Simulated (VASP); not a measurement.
Set up this calculation in VASP 6.6.1, as the native input.

```yaml
Task: single point
Functional: PBE
Potentials_or_basis: VASP PAW PBE potentials, release 64 (Sn_d_GW, Se_GW, S_GW)
Cutoff: 450 eV
k_mesh: 4 × 4 × 2
Occupations: gaussian, width 0.02 eV
Spin: no spin polarisation
Further_INCAR_settings: ALGO = Normal; EDIFF = 1e-06
```

The structure of SnSeS lies in POSCAR:

```
SnSeS
1.0
    3.7602027100      0.0000000000      0.0000000000
   -1.8801013550      3.2564310702      0.0000000000
    0.0000000000      0.0000000000      6.3640250100
Sn Se S
1 1 1
Direct
    0.3333333333      0.6666666667      0.0076460600
    0.0000000000      0.0000000000      0.7577104000
    0.6666666667      0.3333333333      0.2346445400
```

The cell comes from a database or a generator and needn't be the stable form of this composition.

The input as run:

INCAR

```
SYSTEM = SnSeS
PREC     = Accurate       ! precision mode
ENCUT    = 450            ! plane-wave cutoff, eV
EDIFF    = 1E-6           ! SCF threshold, eV
ISMEAR   = 0              ! smearing method
SIGMA    = 0.02           ! smearing width, eV
LREAL    = .False.        ! projectors in reciprocal space
LASPH    = .True.         ! aspherical terms in the spheres
NELM     = 80             ! most SCF steps
ALGO     = Normal         ! electronic algorithm
ISIF     = 2              ! what is computed and relaxed
LWAVE    = .False.        ! write WAVECAR
LCHARG   = .False.        ! write CHGCAR
GGA      = PE             ! functional
```

KPOINTS

```
Automatic mesh
0
Gamma
  4 4 2
  0 0 0
```

Potentials or basis: VASP PAW PBE potentials, release 64 (Sn_d_GW, Se_GW, S_GW).

The run is started by

```bash
$ cat potpaw_PBE.64/Sn_d_GW/POTCAR potpaw_PBE.64/Se_GW/POTCAR potpaw_PBE.64/S_GW/POTCAR > POTCAR
$ mpirun -np 1 vasp_std > vasp.out
```

Results of the run:

```json
{
 "Pressure": "2.3 GPa",
 "Largest force": "0.221 eV/Å",
 "Band gap on the k mesh": "0.98 eV, indirect (least direct gap 1.38 eV)"
}
```

Caveat: the k mesh is coarse (spacing up to 0.49 Å⁻¹), so the values aren't converged; spin-orbit coupling is left out, which moves the levels of the heavy elements; this functional lacks dispersion, which binds the layers, so the pressure and a relaxed spacing across them are unreliable.

It took 16 s on 1 thread of Intel(R) Xeon(R) Platinum 8488C (Sapphire Rapids), with other jobs on the host, peak memory 0.19 GiB.
